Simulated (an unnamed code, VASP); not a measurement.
# SnS2 (Berndtite-2T): VASP beside the unnamed code, part 2 of 3

Wanted: the spread between two codes on one cell, functional and k mesh. The structure shown comes from an earlier run, which isn't shown and may have moved the atoms alone.

VASP 6.6.1 and the unnamed code.

So far: The starting structure; the unnamed code: elastic constants, PBEsol, pair 1.

### 3. VASP: elastic constants, PBEsol, pair 1

Level of this step: PBEsol; plane waves and PAW (Sn_d, S) (VASP).

The same cell, functional, mesh and smearing now go to VASP, with its own data sets.

Lines of VASP's logs that name or quote its potential files are left out.

The input, INCAR:

```
SYSTEM = SnS2
PREC = Accurate
ENCUT = 500
EDIFF = 1E-08
NELM = 120
ISMEAR = 0
SIGMA = 0.02
LREAL = .FALSE.
ALGO = Normal
GGA = PS
NBANDS = 19
LORBIT = 11
LWAVE = .FALSE.
LCHARG = .FALSE.
ISIF = 3
IBRION = 6
NFREE = 2
POTIM = 0.015
NSW = 1
LASPH = .TRUE.
GGA_COMPAT = .FALSE.
EFERMI = MIDGAP
KPAR = 2
KBLOWUP = .FALSE.
```

The input, POSCAR:

```
SnS2
1.0
    3.6390000000      0.0000000000      0.0000000000
   -1.8195000000      3.1514664444      0.0000000000
    0.0000000000      0.0000000000      5.8680000000
Sn S
1 2
Direct
    0.0000000000      0.0000000000      0.0000000000
    0.3333333333      0.6666666667      0.2515318962
    0.6666666667      0.3333333333      0.7484681038
```

The input, KPOINTS:

```
Automatic mesh
0
Gamma
9 9 4
0 0 0
```

The projector-augmented-wave data sets are Sn_d and S (PBE family, release 64).

On the command line:

```bash
mpirun -np 2 vasp_std
```

Numbers of over 12 decimals in the logs are rounded to 6 here.

What it wrote:

```text
[banner, memory and clock lines left out]
running    2 mpi-ranks, on    1 nodes
 distrk:  each k-point on    1 cores,    2 groups
 distr:  one band on    1 cores,    1 groups

 POSCAR found type information on POSCAR SnS
 POSCAR found :  2 types and       3 ions
|                                                                             |
|               ----> ADVICE to this user running VASP <----                  |
|                                                                             |
|     You enforced a specific xc type in the INCAR file but a different       |
|     [... a line on the potential file left out ...]
|     I HOPE YOU KNOW WHAT YOU ARE DOING!                                     |
|                                                                             |

 LDA part: xc-table for (Slater+PW92), standard interpolation
 POSCAR, INCAR and KPOINTS ok, starting setup
 FFT: planning ... GRIDC
 FFT: planning ... GRID_SOFT
 FFT: planning ... GRID
 WAVECAR not read
 WARNING: random wavefunctions but no delay for mixing, default for NELMDL
 entering main loop
       N       E                     dE             d eps       ncg     rms          rms(c)
DAV:   1     0.209859059693E+03    0.20986E+03   -0.12354E+04  1672   0.160E+03
DAV:   2     0.913266325006E+01   -0.20073E+03   -0.19375E+03  1773   0.405E+02
DAV:   3    -0.138842371960E+02   -0.23017E+02   -0.22393E+02  2025   0.120E+02
DAV:   4    -0.146984149077E+02   -0.81418E+00   -0.81256E+00  2030   0.238E+01
DAV:   5    -0.147204557378E+02   -0.22041E-01   -0.22038E-01  2415   0.395E+00    0.867E+00
DAV:   6    -0.143035850207E+02    0.41687E+00   -0.83632E-01  2496   0.109E+01    0.602E+00
DAV:   7    -0.142699023330E+02    0.33683E-01   -0.26289E-01  2162   0.368E+00    0.158E+00
DAV:   8    -0.142668089704E+02    0.30934E-02   -0.27329E-02  2202   0.168E+00    0.626E-01
DAV:   9    -0.142667880793E+02    0.20891E-04   -0.21334E-03  1874   0.354E-01    0.147E-01
DAV:  10    -0.142667838182E+02    0.42611E-05   -0.28993E-04  2172   0.115E-01    0.729E-02
DAV:  11    -0.142668048660E+02   -0.21048E-04   -0.37220E-05  1833   0.375E-02    0.130E-02
DAV:  12    -0.142668061308E+02   -0.12648E-05   -0.20740E-06  2107   0.105E-02    0.117E-02
DAV:  13    -0.142668070574E+02   -0.92655E-06   -0.16135E-06  1784   0.869E-03    0.244E-03
DAV:  14    -0.142668070614E+02   -0.39827E-08   -0.82629E-08  2095   0.187E-03
   1 F= -.14266807E+02 E0= -.14266807E+02  d E =0.000000E+00
[... from here on, the cycles between the ionic steps are left out ...]
   2 F= -.14264584E+02 E0= -.14264584E+02  d E =0.000000E+00
   3 F= -.14254853E+02 E0= -.14254853E+02  d E =0.000000E+00
  14 F= -.14266079E+02 E0= -.14266079E+02  d E =0.000000E+00
  15 F= -.14266079E+02 E0= -.14266079E+02  d E =0.000000E+00
  16 F= -.14264818E+02 E0= -.14264818E+02  d E =0.000000E+00
  17 F= -.14264818E+02 E0= -.14264818E+02  d E =0.000000E+00
  18 F= -.14266347E+02 E0= -.14266347E+02  d E =0.000000E+00
  19 F= -.14266347E+02 E0= -.14266347E+02  d E =0.000000E+00
  20 F= -.14265670E+02 E0= -.14265670E+02  d E =0.000000E+00
 Finite differences progress:
  Degree of freedom:  10/ 10
  Displacement:        1/  2
  Total:              19/ 20
 bond charge predicted
       N       E                     dE             d eps       ncg     rms          rms(c)
DAV:   1    -0.142626334053E+02    0.30371E-02   -0.92236E-01  1634   0.404E+00    0.628E-01
DAV:   2    -0.142657672689E+02   -0.31339E-02   -0.41555E-02  1921   0.123E+00    0.112E-01
DAV:   3    -0.142657572566E+02    0.10012E-04   -0.16422E-03  2084   0.262E-01    0.871E-02
DAV:   4    -0.142657052921E+02    0.51964E-04   -0.13292E-04  1948   0.649E-02    0.530E-02
DAV:   5    -0.142656939505E+02    0.11342E-04   -0.36689E-05  2050   0.361E-02    0.147E-02
DAV:   6    -0.142656935985E+02    0.35199E-06   -0.10184E-05  2229   0.191E-02    0.147E-02
DAV:   7    -0.142656933901E+02    0.20838E-06   -0.51429E-06  1789   0.124E-02    0.358E-03
DAV:   8    -0.142656934156E+02   -0.25494E-07   -0.57521E-07  1888   0.478E-03    0.311E-03
DAV:   9    -0.142656934303E+02   -0.14740E-07   -0.56978E-08  1998   0.153E-03    0.950E-04
DAV:  10    -0.142656934291E+02    0.12842E-08   -0.17619E-08  1395   0.760E-04
  21 F= -.14265693E+02 E0= -.14265693E+02  d E =0.000000E+00
 Finite differences progress:
  Degree of freedom:  10/ 10
  Displacement:        2/  2
  Total:              20/ 20
```

Hardware: 2 MPI ranks of AMD EPYC 9R45 (Zen 5), shared host.

OUTCAR, selected parts (step 3):

```text
ion  position               nearest neighbor table
   1  0.000  0.000  0.000-   2 2.57   3 2.57   3 2.57   2 2.57   3 2.57   2 2.57
   2  0.333  0.667  0.252-   1 2.57   1 2.57   1 2.57
   3  0.667  0.333  0.748-   1 2.57   1 2.57   1 2.57

  LATTYP: Found a hexagonal cell.
 ALAT       =     3.6390000000
 C/A-ratio  =     1.6125309151

 Subroutine GETGRP returns: Found 12 space group operations
 (whereof 12 operations were pure point group operations)

The static configuration has the point symmetry D_3d.

 Found     43 irreducible k-points:

   k-points           NKPTS =     43   k-points in BZ     NKDIM =     43   number of bands    NBANDS=     19

   dimension x,y,z NGX =    28 NGY =   28 NGZ =   48
   dimension x,y,z NGXF=    56 NGYF=   56 NGZF=   96

   ENCUT  =  500.0 eV  36.75 Ry    6.06 a.u.   6.63  6.63 10.70*2*pi/ulx,y,z

   NELECT =      26.0000    total number of electrons

 k-points in reciprocal lattice and weights: Automatic mesh
   0.00000000  0.00000000  0.00000000       0.003
   0.11111111  0.00000000  0.00000000       0.019
   0.22222222 -0.00000000  0.00000000       0.019
   0.33333333  0.00000000  0.00000000       0.019
   0.44444444 -0.00000000  0.00000000       0.019
   0.11111111  0.11111111  0.00000000       0.019
   0.22222222  0.11111111  0.00000000       0.037
   0.33333333  0.11111111  0.00000000       0.037
   0.44444444  0.11111111  0.00000000       0.019
[...]
0.33333333  0.22222222  0.50000000       0.037
   0.33333333  0.33333333  0.50000000       0.006

 average (electrostatic) potential at core
       1-101.4751       2 -85.7816       3 -85.7390

 E-fermi :   5.4104

 k-point     1 :       0.0000    0.0000    0.0000
  band No.  band energies     occupation
    ...
      9       4.0755      2.00000
     10       4.0755      2.00000
     11       4.3680      2.00000
     12       4.3680      2.00000
     13       4.7284      2.00000
     14       6.6248      0.00000
     15       8.2607      0.00000
     16      10.1051      0.00000
     17      10.1051      0.00000
     18      13.5919      0.00000
    ...

 k-point     2 :       0.1111    0.0000    0.0000
  band No.  band energies     occupation
    ...
      9       2.9482      2.00000
     10       3.6188      2.00000
     11       3.8412      2.00000
     12       4.5643      2.00000
     13       4.7256      2.00000
     14       7.3365      0.00000
     15       8.8940      0.00000
     16       9.8315      0.00000
     17      10.3630      0.00000
     18      13.1648      0.00000
    ...

 k-point     3 :       0.2222   -0.0000    0.0000
  band No.  band energies     occupation
    ...
      9       1.4641      2.00000
     10       2.7552      2.00000
     11       2.9797      2.00000
     12       4.5978      2.00000
     13       4.6022      2.00000
     14       7.4563      0.00000
     15       9.2644      0.00000
     16      10.7331      0.00000
     17      10.7914      0.00000
     18      12.0059      0.00000
    ...

  Total        0.4115574      0.4115574      0.4653234      0.0000000      0.0000000      0.0000000
  in kB        9.7984221      9.7984221     11.0784922      0.0000000      0.0000000      0.0000000
  external PRESSURE =      10.2251122 kB  Pullay stress =       0.0000000 kB

  energy-cutoff  :      500.00
  volume of cell :       67.30
      direct lattice vectors                 reciprocal lattice vectors
     3.639000000  0.000000000  0.000000000     0.274800769  0.158656298  0.000000000
    -1.819500000  3.151466444  0.000000000     0.000000000  0.317312596  0.000000000
     0.000000000  0.000000000  5.868000000     0.000000000  0.000000000  0.170415815

 POSITION                                       TOTAL-FORCE (eV/Angst)
 -----------------------------------------------------------------------------------
      0.00000      0.00000      0.00000         0.000000      0.000000     -0.133750
     -0.00000      2.10098      1.46099         0.000000      0.000000      0.150385
      1.81950      1.05049      4.39201        -0.000000     -0.000000     -0.016635
 -----------------------------------------------------------------------------------
    total drift:                                0.000000      0.000000      0.000110

  FREE ENERGIE OF THE ION-ELECTRON SYSTEM (eV)
  ---------------------------------------------------
  free  energy   TOTEN  =       -14.2656934291 eV

  energy  without entropy=      -14.2656934291  energy(sigma->0) =      -14.26569343

  SYMMETRIZED ELASTIC MODULI (kBar)
 Direction    XX          YY          ZZ          XY          YZ          ZX
 --------------------------------------------------------------------------------
 XX        1493.6775    532.7387    557.6265      0.0000    -52.9794      0.0000
 YY         532.7387   1493.6775    557.6265      0.0000     52.9794     -0.0000
 ZZ         557.6265    557.6265   1240.7134      0.0000      0.0000      0.0000
 XY           0.0000      0.0000      0.0000    480.4694      0.0000    -52.9794
 YZ         -52.9794     52.9794      0.0000      0.0000    453.4087      0.0000
 ZX           0.0000      0.0000      0.0000    -52.9794      0.0000    453.4086
 --------------------------------------------------------------------------------

 Eigenvectors and eigenvalues of the dynamical matrix
 ----------------------------------------------------

   1 f  =   10.189366 THz    64.021673 2PiTHz  339.880654 cm-1    42.139811 meV
             X         Y         Z           dx          dy          dz
      0.000000  0.000000  0.000000     0.000000    0.000000   -0.592204
     -0.000000  2.100978  1.475989     0.000000    0.000000    0.569778
      1.819500  1.050489  4.392011    -0.000000    0.000000    0.569778

   2 f  =    9.219435 THz    57.927416 2PiTHz  307.527235 cm-1    38.128501 meV
             X         Y         Z           dx          dy          dz
      0.000000  0.000000  0.000000     0.000000   -0.000000    0.000000
     -0.000000  2.100978  1.475989     0.000000    0.000000    0.707107
      1.819500  1.050489  4.392011    -0.000000    0.000000   -0.707107

   3 f  =    6.145025 THz    38.610328 2PiTHz  204.975958 cm-1    25.413768 meV
             X         Y         Z           dx          dy          dz
      0.000000  0.000000  0.000000    -0.000002   -0.593150   -0.000000
     -0.000000  2.100978  1.475989     0.000002    0.569286   -0.000000
      1.819500  1.050489  4.392011     0.000002    0.569286    0.000000

   4 f  =    6.145025 THz    38.610328 2PiTHz  204.975958 cm-1    25.413768 meV
             X         Y         Z           dx          dy          dz
      0.000000  0.000000  0.000000     0.593150   -0.000002    0.000000
     -0.000000  2.100978  1.475989    -0.569286    0.000002   -0.000000
      1.819500  1.050489  4.392011    -0.569286    0.000002    0.000000

   5 f  =    6.144663 THz    38.608054 2PiTHz  204.963881 cm-1    25.412271 meV
             X         Y         Z           dx          dy          dz
      0.000000  0.000000  0.000000    -0.000000    0.000000   -0.000000
     -0.000000  2.100978  1.475989    -0.000003   -0.707107   -0.000000
      1.819500  1.050489  4.392011     0.000003    0.707107    0.000000

   6 f  =    6.144663 THz    38.608054 2PiTHz  204.963881 cm-1    25.412271 meV
             X         Y         Z           dx          dy          dz
      0.000000  0.000000  0.000000     0.000000   -0.000000   -0.000000
     -0.000000  2.100978  1.475989    -0.707107    0.000003    0.000000
      1.819500  1.050489  4.392011     0.707107   -0.000003   -0.000000

   7 f/i=    0.000490 THz     0.003081 2PiTHz    0.016358 cm-1     0.002028 meV
             X         Y         Z           dx          dy          dz
      0.000000  0.000000  0.000000     0.000000   -0.000000   -0.805788
     -0.000000  2.100978  1.475989     0.000000   -0.000000   -0.418751
      1.819500  1.050489  4.392011     0.000000   -0.000000   -0.418751

   8 f/i=    0.006925 THz     0.043509 2PiTHz    0.230981 cm-1     0.028638 meV
             X         Y         Z           dx          dy          dz
      0.000000  0.000000  0.000000     0.574171    0.564358    0.000000
     -0.000000  2.100978  1.475989     0.299120    0.294008    0.000000
      1.819500  1.050489  4.392011     0.299120    0.294008    0.000000

   9 f/i=    0.006925 THz     0.043509 2PiTHz    0.230981 cm-1     0.028638 meV
             X         Y         Z           dx          dy          dz
      0.000000  0.000000  0.000000     0.564358   -0.574171    0.000000
     -0.000000  2.100978  1.475989     0.294008   -0.299120    0.000000
      1.819500  1.050489  4.392011     0.294008   -0.299120    0.000000

 ELASTIC MODULI CONTR FROM IONIC RELAXATION (kBar)
 Direction    XX          YY          ZZ          XY          YZ          ZX
 --------------------------------------------------------------------------------
 XX        -200.9439   -190.0029   -446.7938      0.0000     44.7337     -0.0000
 YY        -190.0029   -200.9439   -446.7938      0.0000    -44.7337     -0.0000
 ZZ        -446.7938   -446.7938  -1021.2369      0.0000      0.0000     -0.0000
 XY           0.0000      0.0000      0.0000     -5.4705      0.0000     44.7337
 YZ          44.7337    -44.7337      0.0000      0.0000   -365.7981     -0.0000
 ZX          -0.0000     -0.0000     -0.0000     44.7337     -0.0000   -365.7980
 --------------------------------------------------------------------------------

 TOTAL ELASTIC MODULI (kBar)
 Direction    XX          YY          ZZ          XY          YZ          ZX
 --------------------------------------------------------------------------------
 XX        1292.7335    342.7358    110.8327      0.0000     -8.2457     -0.0000
 YY         342.7358   1292.7335    110.8327      0.0000      8.2457     -0.0000
 ZZ         110.8327    110.8327    219.4765      0.0000      0.0000     -0.0000
 XY           0.0000      0.0000      0.0000    474.9989      0.0000     -8.2458
 YZ          -8.2457      8.2457      0.0000      0.0000     87.6106     -0.0000
 ZX          -0.0000     -0.0000     -0.0000     -8.2458     -0.0000     87.6106
 --------------------------------------------------------------------------------

 total charge
# of ion       s       p       d       tot
------------------------------------------
    1        1.021   1.069  10.154  12.244
    2        1.360   2.318   0.000   3.679
    3        1.360   2.318   0.000   3.679
--------------------------------------------------
tot          3.742   5.705  10.154  19.601

[... 3 further parts left out ...]
```

Levels, forces or a CONTCAR printed for this step are those of its last displaced cell, not of the structure at rest.

### 4. Differences

Known differences besides the potentials themselves: the cutoff is 420 eV in the unnamed code and 500 eV in VASP; the unnamed code makes its cores anew for this functional, VASP keeps those of its PBE data sets; VASP takes each elastic constant from one size of strain, the unnamed code from those that its log lists. Total energies have different zeros and are not compared.

The two programs side by side:

| quantity | unnamed code | VASP | difference |
| --- | --- | --- | --- |
| C11 (GPa) | 129.8 | 129.3 | +0.45 % |
| C22 (GPa) | 129.8 | 129.3 | +0.45 % |
| C33 (GPa) | 22.4 | 21.9 | +2.01 % |
| C12 (GPa) | 34.9 | 34.3 | +1.81 % |
| C13 (GPa) | 11.8 | 11.1 | +6.93 % |
| C23 (GPa) | 11.8 | 11.1 | +6.93 % |
| C44 (GPa) | 8.6 | 8.8 | -1.37 % |
| C55 (GPa) | 8.6 | 8.8 | -1.37 % |
| C66 (GPa) | 47.5 | 47.5 | -0.05 % |

[end of part 2 of 3]

[Lines on the potential files, build, host, timing and source positions are cut from VASP's logs without a mark.]

[Logs are printed without paths, hosts, clocks, repeated set-up lines and the standing remarks that a program may print on its own settings, such as how far it seeks lower states.]

[Hosts, paths, dates, database ids (printed as entryN), source tags and the programs' standing remarks are cut or masked in the printed files.]

[VASP runs that did not converge can be left out without a line of their own.]
